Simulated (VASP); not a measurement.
# Li5C in VASP: single point with PBEsol

Aim: the single point of Li5C with PBEsol.

All numbers are computed with VASP 6.6.1; they aren't measurements. Logs are shortened: lines on timing, memory, paths and dates and some standing lists are left out, and cuts for length are marked.

## (1) The cell of the first run

The cell holds a slab with vacuum, 6 atoms: a = 3.057 Å, b = 3.057 Å, c = 28.997 Å, α = 90.00°, β = 90.00°, γ = 120.00°.

## (2) Single point, PBEsol

INCAR reads:

```
PREC = Accurate
ENCUT = 520
EDIFF = 1E-6
ISMEAR = 0
SIGMA = 0.1
LREAL = False
LASPH = True
NELM = 60
ALGO = Normal
ISIF = 2
LWAVE = False
LCHARG = False
LDIPOL = True
IDIPOL = 3
DIPOL = 0.5 0.5 0.500
GGA = PS
NBANDS = 18
```

KPOINTS reads:

```
Automatic mesh
0
Gamma
  12 12 1
```

POSCAR reads:

```
Li5C
1.0
    3.0569172096      0.0000000000      0.0000000000
   -1.5284586048      2.6473679608      0.0000000000
    0.0000000000      0.0000000000     28.9965768283
Li C
5 1
Direct
    0.6666666667      0.3333333333      0.2931380504
    0.0000000000      0.0000000000      0.3793479033
    0.6666666667      0.3333333333      0.4638793849
    0.3333333333      0.6666666667      0.5481847913
    0.6666666667      0.3333333333      0.6294006523
    0.6666666667      0.6666666667      0.6864171631
```

Potentials or basis: VASP PAW PBE potentials, release 64 (Li_sv, C).

On the command line:

```
> cat potpaw_PBE.64/Li_sv/POTCAR potpaw_PBE.64/C/POTCAR > POTCAR
> mpirun -np 1 vasp_std > vasp.out
```

OUTCAR:

```text
PREC = Accurate
   ENCUT = 520
   EDIFF = 1E-6
   ISMEAR = 0
   LREAL = False
   LASPH = True
   NELM = 60
   ISIF = 2
   GGA = PS

 ion  position               nearest neighbor table
   1  0.667  0.333  0.293-
   2  0.000  0.000  0.379-
   3  0.667  0.333  0.464-
   4  0.333  0.667  0.548-
   5  0.667  0.333  0.629-   6 1.94
   6  0.667  0.667  0.686-   5 1.94

  LATTYP: Found a hexagonal cell.
 ALAT       =     3.0569172096
 C/A-ratio  =     9.4855617081

  Lattice vectors:

 A1 = (   3.0569172096,   0.0000000000,   0.0000000000)
 A2 = (  -1.5284586048,   2.6473679608,   0.0000000000)
 A3 = (   0.0000000000,   0.0000000000,  28.9965768283)

Analysis of symmetry for initial positions (statically):
=====================================================================
 Subroutine PRICEL returns:
 Original cell was already a primitive cell.

 Routine SETGRP: Setting up the symmetry group for a
 hexagonal supercell.

 Subroutine GETGRP returns: Found  1 space group operations
 (whereof  1 operations were pure point group operations)
 out of a pool of 24 trial point group operations.

The static configuration has the point symmetry C_1 .

Analysis of symmetry for dynamics (positions and initial velocities):
=====================================================================
 Subroutine PRICEL returns:
 Original cell was already a primitive cell.

 Routine SETGRP: Setting up the symmetry group for a
 hexagonal supercell.

 Subroutine GETGRP returns: Found  1 space group operations
 (whereof  1 operations were pure point group operations)
 out of a pool of 24 trial point group operations.

The dynamic configuration has the point symmetry C_1 .

 Subroutine INISYM returns: Found  1 space group operations
 (whereof  1 operations are pure point group operations),
 and found     1 'primitive' translations

----------------------------------------------------------------------------------------

                                     Primitive cell

  volume of cell :     234.6631

  direct lattice vectors                    reciprocal lattice vectors
     3.056917210  0.000000000  0.000000000     0.327126949  0.188866832  0.000000000
    -1.528458605  2.647367961  0.000000000     0.000000000  0.377733664  0.000000000
     0.000000000  0.000000000 28.996576828     0.000000000  0.000000000  0.034486829

  length of vectors
     3.056917210  3.056917210 28.996576828     0.377733664  0.377733664  0.034486829

  position of ions in fractional coordinates (direct lattice)
     0.666666667  0.333333333  0.293138050
     0.000000000  0.000000000  0.379347903
     0.666666667  0.333333333  0.463879385
     0.333333333  0.666666667  0.548184791
     0.666666667  0.333333333  0.629400652
     0.666666667  0.666666667  0.686417163

  ion indices of the primitive-cell ions
   primitive index   ion index
                 1           1
                 2           2
                 3           3
                 4           4
                 5           5
                 6           6

----------------------------------------------------------------------------------------

 KPOINTS: Automatic mesh

Automatic generation of k-mesh.
 Grid dimensions read from file:
 generate k-points for:   12   12    1

 Generating k-lattice:

  Cartesian coordinates                     Fractional coordinates (reciprocal lattice)
     0.027260579  0.015738903  0.000000000     0.083333333  0.000000000  0.000000000
     0.000000000  0.031477805  0.000000000     0.000000000  0.083333333  0.000000000
     0.000000000  0.000000000  0.034486829     0.000000000  0.000000000  1.000000000

  Length of vectors
     0.031477805  0.031477805  0.034486829

  Shift w.r.t. Gamma in fractional coordinates (k-lattice)
     0.000000000  0.000000000  0.000000000

 Subroutine IBZKPT returns following result:
 ===========================================

 Found     74 irreducible k-points:

 Following reciprocal coordinates:
            Coordinates               Weight
  0.000000  0.000000  0.000000      1.000000
  0.083333  0.000000  0.000000      2.000000
  0.000000  0.083333  0.000000      2.000000
 -0.083333  0.083333  0.000000      2.000000
  0.166667  0.000000  0.000000      2.000000
  0.000000  0.166667  0.000000      2.000000
[... 16 lines left out ...]
  0.166667  0.083333  0.000000      2.000000
 -0.083333  0.250000  0.000000      2.000000
 [... further k-points ...]
   k-points           NKPTS =     74   k-points in BZ     NKDIM =     74   number of bands    NBANDS=     18
   number of dos      NEDOS =    301   number of ions     NIONS =      6
   total plane-waves  NPLWV = 124416
   dimension x,y,z NGX =    24 NGY =   24 NGZ =  216
   dimension x,y,z NGXF=    48 NGYF=   48 NGZF=  432
   ions per type =               5   1
   NGX,Y,Z   is equivalent  to a cutoff of  13.05, 13.05, 12.38 a.u.
   NGXF,Y,Z  is equivalent  to a cutoff of  26.10, 26.10, 24.77 a.u.
 SYSTEM =  unknown system
   PREC   = accura    normal or accurate (medium, high low for compatibility)
   ISTART =      0    job   : 0-new  1-cont  2-samecut
   ICHARG =      2    charge: 1-file 2-atom 10-const
   ISPIN  =      1    spin polarized calculation?
   LNONCOLLINEAR =      F non collinear calculations
   LSORBIT =      F    spin-orbit coupling
   LASPH  =      T    aspherical Exc in radial PAW
   ENCUT  =  520.0 eV  38.22 Ry    6.18 a.u.   5.68  5.68 53.91*2*pi/ulx,y,z
   NELM   =     60;   NELMIN=  2; NELMDL= -5     # of ELM steps
   EDIFF  = 0.1E-05   stopping-criterion for ELM
   LREAL  =      F    real-space projection
   EDIFFG = 0.1E-04   stopping-criterion for IOM
   NSW    =      0    number of steps for IOM
   IBRION =     -1    ionic relax: 0-MD 1-quasi-New 2-CG
   NFREE  =      0    steps in history (QN), initial steepest desc. (CG)
   ISIF   =      2    stress and relaxation
   ISYM   =      2    0-nonsym 1-usesym 2-fastsym
   POTIM  = 0.5000    time-step for ionic-motion
   TEBEG  =    0.0;   TEEND  =   0.0 temperature during run
   PSTRESS=    0.0 pullay stress
   NELECT =      19.0000    total number of electrons
   NUPDOWN=      -1.0000    fix difference up-down
   EMIN   =  10.00;   EMAX   =-10.00  energy-range for DOS
   EFERMI =   0.00;   METHOD = LEGACY
   ISMEAR =     0;   SIGMA  =   0.10  broadening in eV -4-tet -1-fermi 0-gaus
   EFERMI_NEDOS =   21; number of points for ismear=-14 and -15
   IALGO  =     38    algorithm
   IMIX   =      4    mixing-type and parameters
     AMIX     =   0.40;   BMIX     =  1.00
     AMIX_MAG =   1.60;   BMIX_MAG =  1.00
  volume/ion in A,a.u.               =      39.11       263.93
  Fermi-wavevector in a.u.,A,eV,Ry     =   0.708236  1.338371  6.824652  0.501598
  Thomas-Fermi vector in A             =   1.794497
   LORBIT       =      0    0 simple, 1 ext, 2 COOP (PROOUT), +10 PAW based schemes
   GGA     = PS    functional components
   LHFCALC =     F    Hartree Fock is set to
   AEXX    =    0.0000 exact exchange contribution
   IVDW    =     0    specifies the selected vdW correction
   LEPSILON=     F    determine dielectric tensor
   LRPA    =     F    only Hartree local field effects (RPA)
 non-spin polarized calculation
 Gauss-broadening in eV      SIGMA  =   0.10
  energy-cutoff  :      520.00
  volume of cell :      234.66
 maximum number of plane-waves:      6352
   NGX = 11   NGY = 11   NGZ =107

 dipolmoment           0.000000      0.000000     -0.000014 electrons x Angstroem

 number of electron      18.9999972 magnetization

 dipolmoment           0.000000      0.000000      0.152331 electrons x Angstroem

 Free energy of the ion-electron system (eV)
  ---------------------------------------------------
  ext. energy  EPLUGINS =         0.00000000
  ---------------------------------------------------
  free energy    TOTEN  =       -13.04123009 eV

  energy without entropy =      -13.02012109  energy(sigma->0) =      -13.03067559

 E-fermi :  -2.4047     XC(G=0):  -4.0268

 val. band max:       -2.4125021063   @ k =   0.5000   0.4167   0.0000
 cond. band min:      -2.4031096752   @ k =   0.0000   0.4167   0.0000
 fundamental gap:      0.0093924311
 Fermi energy:        -2.4047186671

 k-point     1 :       0.0000    0.0000    0.0000
  band No.  band energies     occupation
      1     -48.7226      2.00000
      2     -48.2765      2.00000
      3     -48.2585      2.00000
      4     -48.2212      2.00000
      5     -47.2218      2.00000
      6     -11.8737      2.00000
[... 10 lines left out ...]
     17       2.4483      0.00000
     18       3.5571      0.00000

 k-point     2 :       0.0833    0.0000    0.0000
  band No.  band energies     occupation
      1     -48.7218      2.00000
      2     -48.2756      2.00000
      3     -48.2576      2.00000
      4     -48.2204      2.00000
      5     -47.2209      2.00000
      6     -11.7861      2.00000
[... 10 lines left out ...]
     17       2.5595      0.00000
     18       3.6625      0.00000

 k-point     3 :       0.0000    0.0833    0.0000
  band No.  band energies     occupation
      1     -48.7218      2.00000
      2     -48.2756      2.00000
      3     -48.2576      2.00000
      4     -48.2204      2.00000
      5     -47.2209      2.00000
      6     -11.7876      2.00000
[... 412 lines left out ...]
 k-point    23 :       0.1667    0.0833    0.0000
  band No.  band energies     occupation
      1     -48.7175      2.00000
      2     -48.2710      2.00000
      3     -48.2531      2.00000
      4     -48.2165      2.00000
      5     -47.2163      2.00000
      6     -11.2915      2.00000
[... 10 lines left out ...]
     17       3.1681      0.00000
     18       4.1407      0.00000

 k-point    24 :      -0.0833    0.2500    0.0000
  band No.  band energies     occupation
      1     -48.7175      2.00000
      2     -48.2710      2.00000
      3     -48.2531      2.00000
      4     -48.2165      2.00000
      5     -47.2161      2.00000
      6     -11.3032      2.00000
[... 10 lines left out ...]
     17       3.1973      0.00000
     18       4.1853      0.00000

 [... further k-points ...]

------------------------ aborting loop because EDIFF is reached ----------------------------------------

 vacuum level on the upper side and lower side of the slab       (xc-potential included)         1.526        -1.765

  FORCE on cell =-STRESS in cart. coord.  units (eV):
  Direction    XX          YY          ZZ          XY          YZ          ZX
  --------------------------------------------------------------------------------------
  -------------------------------------------------------------------------------------
  Total       -2.7813069     -2.2006719      0.1439700     -0.4872733      1.2920464     -0.7027084
  in kB      -18.9895547    -15.0252312      0.9829645     -3.3268904      8.8215312     -4.7977876
  external PRESSURE =     -11.0106072 kB  Pullay stress =       0.0000000 kB

 VOLUME and BASIS-vectors are now :
 -----------------------------------------------------------------------------
  energy-cutoff  :      520.00
  volume of cell :      234.66
      direct lattice vectors                 reciprocal lattice vectors
     3.056917210  0.000000000  0.000000000     0.327126949  0.188866832  0.000000000
    -1.528458605  2.647367961  0.000000000     0.000000000  0.377733664  0.000000000
     0.000000000  0.000000000 28.996576828     0.000000000  0.000000000  0.034486829

 POSITION                                       TOTAL-FORCE (eV/Angst)
 -----------------------------------------------------------------------------------
      1.52846      0.88246      8.50000        -0.000206     -0.000201      0.079109
      0.00000      0.00000     10.99979        -0.001432     -0.000546     -0.080447
      1.52846      0.88246     13.45091        -0.000103     -0.000189     -0.013685
     -0.00000      1.76491     15.89548        -0.006179     -0.004404     -0.122883
      1.52846      0.88246     18.25046         0.449870     -0.766338      0.097684
      1.01897      1.76491     19.90375        -0.441951      0.771678      0.040221
 -----------------------------------------------------------------------------------
    total drift:                               -0.000015      0.000025     -0.002605

  FREE ENERGIE OF THE ION-ELECTRON SYSTEM (eV)
  ---------------------------------------------------
  free  energy   TOTEN  =       -13.0412300927 eV

  energy  without entropy=      -13.0201210913  energy(sigma->0) =      -13.03067559

 vacuum level on the upper side and lower side of the slab         4.292         0.979
```

It took 4.6 min on 1 thread of AMD EPYC 9R45 (Zen 5), shared host; peak memory 0.45 GiB.

Results:

* Free energy: -13.0412 eV
* Largest force: 0.894 eV/Å
* Band gap on the k mesh: zero (an odd number of electrons rules out a gap without spin polarisation)

Forces on the atoms (eV/Å):
```
Li   0.000  0.000  0.079
Li  -0.001 -0.001 -0.080
Li   0.000  0.000 -0.014
Li  -0.006 -0.004 -0.123
Li   0.450 -0.766  0.098
C   -0.442  0.772  0.040
```

Caveat: the cutoff is under 1.25 times the usual one of these potentials, so pressure, stress and relaxed cells hold a basis-set (Pulay) error; the PAW data sets were made with another functional, which shifts forces and pressure a little.
